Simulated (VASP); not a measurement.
# HAu4C in VASP: further runs

HAu4C is run at these levels: PBEsol; tasks: single point.

Program: VASP 6.6.1. These are calculated values, not measurements. Logs are shortened: lines on timing, memory, paths and dates and some standing lists are left out, and cuts for length are marked.

## 1. The cell of the first run

The cell holds a slab with vacuum, 6 atoms: a = 2.865 Å, b = 2.865 Å, c = 27.286 Å, α = 90.00°, β = 90.00°, γ = 120.00°.

## 2. Single point, PBEsol

INCAR

```
PREC = Accurate ; ENCUT = 520
EDIFF = 1E-6 ; ISMEAR = 0
SIGMA = 0.1 ; LREAL = False
LASPH = True ; NELM = 60
ALGO = Normal ; ISIF = 2
LWAVE = False ; LCHARG = False
LDIPOL = True ; IDIPOL = 3
DIPOL = 0.5 0.5 0.518 ; GGA = PS
NBANDS = 34
```

KPOINTS

```
regular mesh
0
Gamma
  12 12 1
```

POSCAR

```
HAu4C
1.0
    2.8651901210      0.0000000000      0.0000000000
   -1.4325950605      2.4813274315      0.0000000000
    0.0000000000      0.0000000000     27.2858670206
Au C H
4 1 1
Direct
    0.3333333333      0.6666666667      0.3115165809
    0.6666666667      0.3333333333      0.3993015504
    0.3333333333      0.6666666667      0.4878370582
    0.6666666667      0.3333333333      0.5743565294
    0.6666666667      0.3333333333      0.6467949036
    0.6666666667      0.3333333333      0.6873050668
```

Potentials or basis: VASP PAW PBE potentials, release 64 (Au, C, H).

The run is started by

```bash
$ cat potpaw_PBE.64/Au/POTCAR potpaw_PBE.64/C/POTCAR potpaw_PBE.64/H/POTCAR > POTCAR
$ mpirun -np 1 vasp_std > vasp.out
```

OUTCAR:

```text
PREC = Accurate
   ENCUT = 520
   EDIFF = 1E-6
   ISMEAR = 0
   LREAL = False
   LASPH = True
   NELM = 60
   ISIF = 2
   GGA = PS

 ion  position               nearest neighbor table
   1  0.333  0.667  0.312-   2 2.91   2 2.91   2 2.91
   2  0.667  0.333  0.399-   1 2.91   1 2.91   1 2.91   3 2.93   3 2.93   3 2.93
   3  0.333  0.667  0.488-   4 2.88   4 2.88   4 2.88   2 2.93   2 2.93   2 2.93
   4  0.667  0.333  0.574-   5 1.98   3 2.88   3 2.88   3 2.88
   5  0.667  0.333  0.647-   6 1.11   4 1.98
   6  0.667  0.333  0.687-   5 1.11

  LATTYP: Found a hexagonal cell.
 ALAT       =     2.8651901210
 C/A-ratio  =     9.5232308741

  Lattice vectors:

 A1 = (   2.8651901210,   0.0000000000,   0.0000000000)
 A2 = (  -1.4325950605,   2.4813274315,   0.0000000000)
 A3 = (   0.0000000000,   0.0000000000,  27.2858670206)

Analysis of symmetry for initial positions (statically):
=====================================================================
 Subroutine PRICEL returns:
 Original cell was already a primitive cell.

 Routine SETGRP: Setting up the symmetry group for a
 hexagonal supercell.

 Subroutine GETGRP returns: Found  6 space group operations
 (whereof  6 operations were pure point group operations)
 out of a pool of 24 trial point group operations.

The static configuration has the point symmetry C_3v.

Analysis of symmetry for dynamics (positions and initial velocities):
=====================================================================
 Subroutine PRICEL returns:
 Original cell was already a primitive cell.

 Routine SETGRP: Setting up the symmetry group for a
 hexagonal supercell.

 Subroutine GETGRP returns: Found  6 space group operations
 (whereof  6 operations were pure point group operations)
 out of a pool of 24 trial point group operations.

The dynamic configuration has the point symmetry C_3v.

 Subroutine INISYM returns: Found  6 space group operations
 (whereof  6 operations are pure point group operations),
 and found     1 'primitive' translations

----------------------------------------------------------------------------------------

                                     Primitive cell

  volume of cell :     193.9882

  direct lattice vectors                    reciprocal lattice vectors
     2.865190121  0.000000000  0.000000000     0.349016979  0.201505047  0.000000000
    -1.432595060  2.481327432  0.000000000     0.000000000  0.403010093  0.000000000
     0.000000000  0.000000000 27.285867021     0.000000000  0.000000000  0.036649010

[... 96 lines left out ...]
   NELECT =      49.0000    total number of electrons
   NUPDOWN=      -1.0000    fix difference up-down
   EMIN   =  10.00;   EMAX   =-10.00  energy-range for DOS
   EFERMI =   0.00;   METHOD = LEGACY
   ISMEAR =     0;   SIGMA  =   0.10  broadening in eV -4-tet -1-fermi 0-gaus
   EFERMI_NEDOS =   21; number of points for ismear=-14 and -15
   IALGO  =     38    algorithm
   IMIX   =      4    mixing-type and parameters
     AMIX     =   0.40;   BMIX     =  1.00
     AMIX_MAG =   1.60;   BMIX_MAG =  1.00
  volume/ion in A,a.u.               =      32.33       218.18
  Fermi-wavevector in a.u.,A,eV,Ry     =   1.034860  1.955603 14.570969  1.070936
  Thomas-Fermi vector in A             =   2.169176
   LORBIT       =      0    0 simple, 1 ext, 2 COOP (PROOUT), +10 PAW based schemes
   GGA     = PS    functional components
   LHFCALC =     F    Hartree Fock is set to
   AEXX    =    0.0000 exact exchange contribution
   IVDW    =     0    specifies the selected vdW correction
   LEPSILON=     F    determine dielectric tensor
   LRPA    =     F    only Hartree local field effects (RPA)
 non-spin polarized calculation
 Gauss-broadening in eV      SIGMA  =   0.10
  energy-cutoff  :      520.00
  volume of cell :      193.99
 maximum number of plane-waves:      5267
 NGX is ok and might be reduce to    24
   NGX = 11   NGY = 11   NGZ =101

 dipolmoment           0.000000      0.000000      0.511145 electrons x Angstroem

 number of electron      49.0000003 magnetization

 dipolmoment           0.000000      0.000000     -0.077243 electrons x Angstroem

 Free energy of the ion-electron system (eV)
  ---------------------------------------------------
  ext. energy  EPLUGINS =         0.00000000
  ---------------------------------------------------
  free energy    TOTEN  =       -23.79520073 eV

  energy without entropy =      -23.77538233  energy(sigma->0) =      -23.78529153

 E-fermi :   0.9541     XC(G=0):  -5.8738

 val. band max:        0.9538426069   @ k =   0.2500   0.0833   0.0000
 cond. band min:       0.9754559530   @ k =   0.2500   0.2500   0.0000
 fundamental gap:      0.0216133461
 Fermi energy:         0.9540713501

 k-point     1 :       0.0000    0.0000    0.0000
  band No.  band energies     occupation
      1     -11.7786      2.00000
      2      -8.6071      2.00000
      3      -7.6183      2.00000
      4      -6.6289      2.00000
      5      -6.3548      2.00000
      6      -6.1353      2.00000
[... 692 lines left out ...]
     33       8.2875      0.00000
     34       8.8327      0.00000

------------------------ aborting loop because EDIFF is reached ----------------------------------------

 vacuum level on the upper side and lower side of the slab       (xc-potential included)        -1.176         0.787

  FORCE on cell =-STRESS in cart. coord.  units (eV):
  Direction    XX          YY          ZZ          XY          YZ          ZX
  --------------------------------------------------------------------------------------
  -------------------------------------------------------------------------------------
  Total       -1.9632034     -1.9632034      0.2016779      0.0000000      0.0000000     -0.0000000
  in kB      -16.2143898    -16.2143898      1.6656878      0.0000000      0.0000000     -0.0000000
  external PRESSURE =     -10.2543639 kB  Pullay stress =       0.0000000 kB

 VOLUME and BASIS-vectors are now :
 -----------------------------------------------------------------------------
  energy-cutoff  :      520.00
  volume of cell :      193.99
      direct lattice vectors                 reciprocal lattice vectors
     2.865190121  0.000000000  0.000000000     0.349016979  0.201505047  0.000000000
    -1.432595060  2.481327432  0.000000000     0.000000000  0.403010093  0.000000000
     0.000000000  0.000000000 27.285867021     0.000000000  0.000000000  0.036649010

 POSITION                                       TOTAL-FORCE (eV/Angst)
 -----------------------------------------------------------------------------------
     -0.00000      1.65422      8.50000         0.000000     -0.000000     -0.114078
      1.43260      0.82711     10.89529         0.000000      0.000000      0.118349
     -0.00000      1.65422     13.31106        -0.000000      0.000000      0.007419
      1.43260      0.82711     15.67182        -0.000000     -0.000000     -0.009477
      1.43260      0.82711     17.64836        -0.000000     -0.000000     -0.042457
      1.43260      0.82711     18.75371        -0.000000     -0.000000      0.040243
 -----------------------------------------------------------------------------------
    total drift:                               -0.000000     -0.000000     -0.000225

  FREE ENERGIE OF THE ION-ELECTRON SYSTEM (eV)
  ---------------------------------------------------
  free  energy   TOTEN  =       -23.7952007348 eV

  energy  without entropy=      -23.7753823314  energy(sigma->0) =      -23.78529153

 vacuum level on the upper side and lower side of the slab         4.170         6.160
```

It took 6.8 min on 1 thread of Intel Xeon 8259CL, shared host; peak memory 0.4 GiB.

What came out:

```
Free energy            : -23.7952 eV
Largest force          : 0.118 eV/Å
Band gap on the k mesh : zero (an odd number of electrons rules out a gap without spin polarisation)
```

Forces on the atoms (eV/Å):
```
Au   0.000  0.000 -0.114
Au   0.000  0.000  0.118
Au   0.000  0.000  0.007
Au   0.000  0.000 -0.009
C    0.000  0.000 -0.042
H    0.000  0.000  0.040
```

Levels at points of the mesh, in eV from the Fermi level:
```csv
k point,band 21,band 22,band 23,band 24,band 25,band 26,band 27,band 28,band 29,band 30
"(0.00, 0.00, 0.00)",-3.02,-2.51,-2.51,-2.11,-2.11,-0.58,2.31,2.83,2.83,3.69
"(0.50, 0.00, 0.00)",-1.75,-1.42,-0.77,0.35,0.65,1.42,1.63,1.76,3.96,4.54
```

Caveat: the PAW data sets were made with another functional, which shifts forces and pressure a little; spin-orbit coupling is left out, which moves the levels of the heavy elements.

## 3. Single point, PBEsol

INCAR

```
PREC     = Accurate       # precision mode
ENCUT    = 520            # plane-wave cutoff, eV
EDIFF    = 1E-7           # SCF threshold, eV
ISMEAR   = 0              # smearing method
SIGMA    = 0.1            # smearing width, eV
LREAL    = F              # projectors in reciprocal space
LASPH    = T              # aspherical terms in the spheres
NELM     = 60             # most SCF steps
ALGO     = Normal         # electronic algorithm
ISIF     = 2              # what is computed and relaxed
LWAVE    = F              # write WAVECAR
LCHARG   = T              # write CHGCAR
LDIPOL   = T            
IDIPOL   = 3            
DIPOL    = 0.5 0.5 0.508
GGA      = PS             # functional
LELF     = T              # ELF
LVHAR    = T            
LVACPOTAV= T            
NBANDS   = 34             # bands
```

KPOINTS is that of step 2.

POSCAR

```
HAu4C
1.0
    2.8651901210      0.0000000000      0.0000000000
   -1.4325950605      2.4813274315      0.0000000000
    0.0000000000      0.0000000000     27.2858670206
Au C H
4 1 1
Direct
    0.3333333333      0.6666666667      0.3115165809
    0.6666666667      0.3333333333      0.3993015504
    0.3333333333      0.6666666667      0.4869391335
    0.6666666667      0.3333333333      0.5743362415
    0.0000000000      0.0000000000      0.6177634753
    0.0000000000      0.0000000000      0.6580780619
```

Potentials or basis: VASP PAW PBE potentials, release 64 (Au, C, H).

The run is started by

```bash
$ cat potpaw_PBE.64/Au/POTCAR potpaw_PBE.64/C/POTCAR potpaw_PBE.64/H/POTCAR > POTCAR
$ mpirun -np 1 vasp_std > vasp.out
```

Run time: 12 min. Hardware: 1 thread of Intel Xeon 8259CL, shared host; peak memory 0.41 GiB.

The run converged. Its results:

```yaml
Free_energy: -24.8871 eV
Largest_force: 0.116 eV/Å
Band_gap_on_the_k_mesh: zero (an odd number of electrons rules out a gap without spin polarisation)
```

Forces in eV/Å, atoms in the order of the input:
```
Au   0.000  0.000 -0.107
Au   0.000  0.000  0.116
Au   0.000  0.000  0.001
Au   0.000  0.000 -0.044
C    0.000  0.000 -0.003
H    0.000  0.000  0.036
```

Levels at points of the mesh, in eV from the Fermi level:
```
           k point  band 23  band 24  band 25  band 26  band 27  band 28
(0.00, 0.00, 0.00)    -2.57    -1.99    -1.99    -0.51     1.63     2.09
(0.50, 0.00, 0.00)    -1.26    -0.09     0.70     1.00     1.58     3.30
```

Caveat: the PAW data sets were made with another functional, which shifts forces and pressure a little; spin-orbit coupling is left out, which moves the levels of the heavy elements.

## 4. Single point, PBEsol

INCAR

```
SYSTEM = HAu4C
PREC     = Accurate       ! precision mode
ENCUT    = 520            ! plane-wave cutoff, eV
EDIFF    = 1E-7           ! SCF threshold, eV
ISMEAR   = 0              ! smearing method
SIGMA    = 0.1            ! smearing width, eV
LREAL    = .False.        ! projectors in reciprocal space
LASPH    = .True.         ! aspherical terms in the spheres
NELM     = 60             ! most SCF steps
ALGO     = Normal         ! electronic algorithm
ISIF     = 2              ! what is computed and relaxed
LWAVE    = .False.        ! write WAVECAR
LCHARG   = .False.        ! write CHGCAR
LDIPOL   = .True.       
IDIPOL   = 3            
DIPOL    = 0.5 0.5 0.508
GGA      = PS             ! functional
NBANDS   = 34             ! bands
```

KPOINTS

```
Automatic mesh
0
Gamma
  12 12 1
  0 0 0
```

POSCAR

```
HAu4C
1.0
    2.8651901210      0.0000000000      0.0000000000
   -1.4325950605      2.4813274315      0.0000000000
    0.0000000000      0.0000000000     27.2858670206
Au C H
4 1 1
Direct
    0.3333333333      0.6666666667      0.3115165809
    0.6666666667      0.3333333333      0.3993015504
    0.3329865455      0.6670134545      0.4868769536
    0.6658973939      0.3341026061      0.5742544043
   -0.0006197950      0.0006197950      0.6176916124
   -0.0007390217      0.0007390217      0.6580210191
```

The run is started by

```bash
$ cat potpaw_PBE.64/Au/POTCAR potpaw_PBE.64/C/POTCAR potpaw_PBE.64/H/POTCAR > POTCAR
$ mpirun -np 1 vasp_std > vasp.out
```

Run time: 28 min. Hardware: 1 thread of Intel Xeon 8259CL, shared host; peak memory 0.5 GiB.

It converged, with:

| Item | Value |
| --- | --- |
| Free energy | -24.8871 eV |
| Largest force | 0.108 eV/Å |
| Band gap on the k mesh | zero (an odd number of electrons rules out a gap without spin polarisation) |

Forces on the atoms (eV/Å):
```
Au   0.000  0.000 -0.107
Au   0.000  0.000  0.108
Au  -0.002  0.001  0.006
Au   0.010 -0.006 -0.038
C   -0.009  0.005  0.007
H    0.001 -0.001  0.024
```

Levels at points of the mesh, in eV from the Fermi level:
```
           k point  band 21  band 22  band 23  band 24  band 25  band 26  band 27  band 28  band 29  band 30
(0.00, 0.00, 0.00)    -3.22    -2.57    -2.56    -1.99    -1.99    -0.51     1.63     2.09     2.09     2.80
(0.50, 0.00, 0.00)    -1.93    -1.65    -1.26    -0.09     0.70     1.00     1.58     3.30     4.09     4.65
(0.50, 0.50, 0.00)    -1.93    -1.65    -1.26    -0.10     0.70     1.00     1.58     3.31     4.09     4.65
```

Caveat: the PAW data sets were made with another functional, which shifts forces and pressure a little; spin-orbit coupling is left out, which moves the levels of the heavy elements.

## 5. Overview

| cell | gap on the mesh (eV) | largest force (eV/Å) |
| --- | --- | --- |
| as given, atomic positions A | none | 0.12 |
| as given, atomic positions B | none | 0.12 |
| as given, atomic positions C | none | 0.11 |

Alike in all rows: task single point; level PBEsol; potentials or basis VASP PAW PBE potentials, release 64 (Au, C, H); no spin polarisation; k mesh 12 × 12 × 1; cutoff (eV) 520; smearing gaussian 0.1 eV.

Caveats: the PAW data sets were made with another functional, which shifts forces and pressure a little; spin-orbit coupling is left out, which moves the levels of the heavy elements.

Absolute energies hang on the potentials; compare differences alone.

The gap in the log of VASP goes by the Fermi energy; the results here count the filled bands.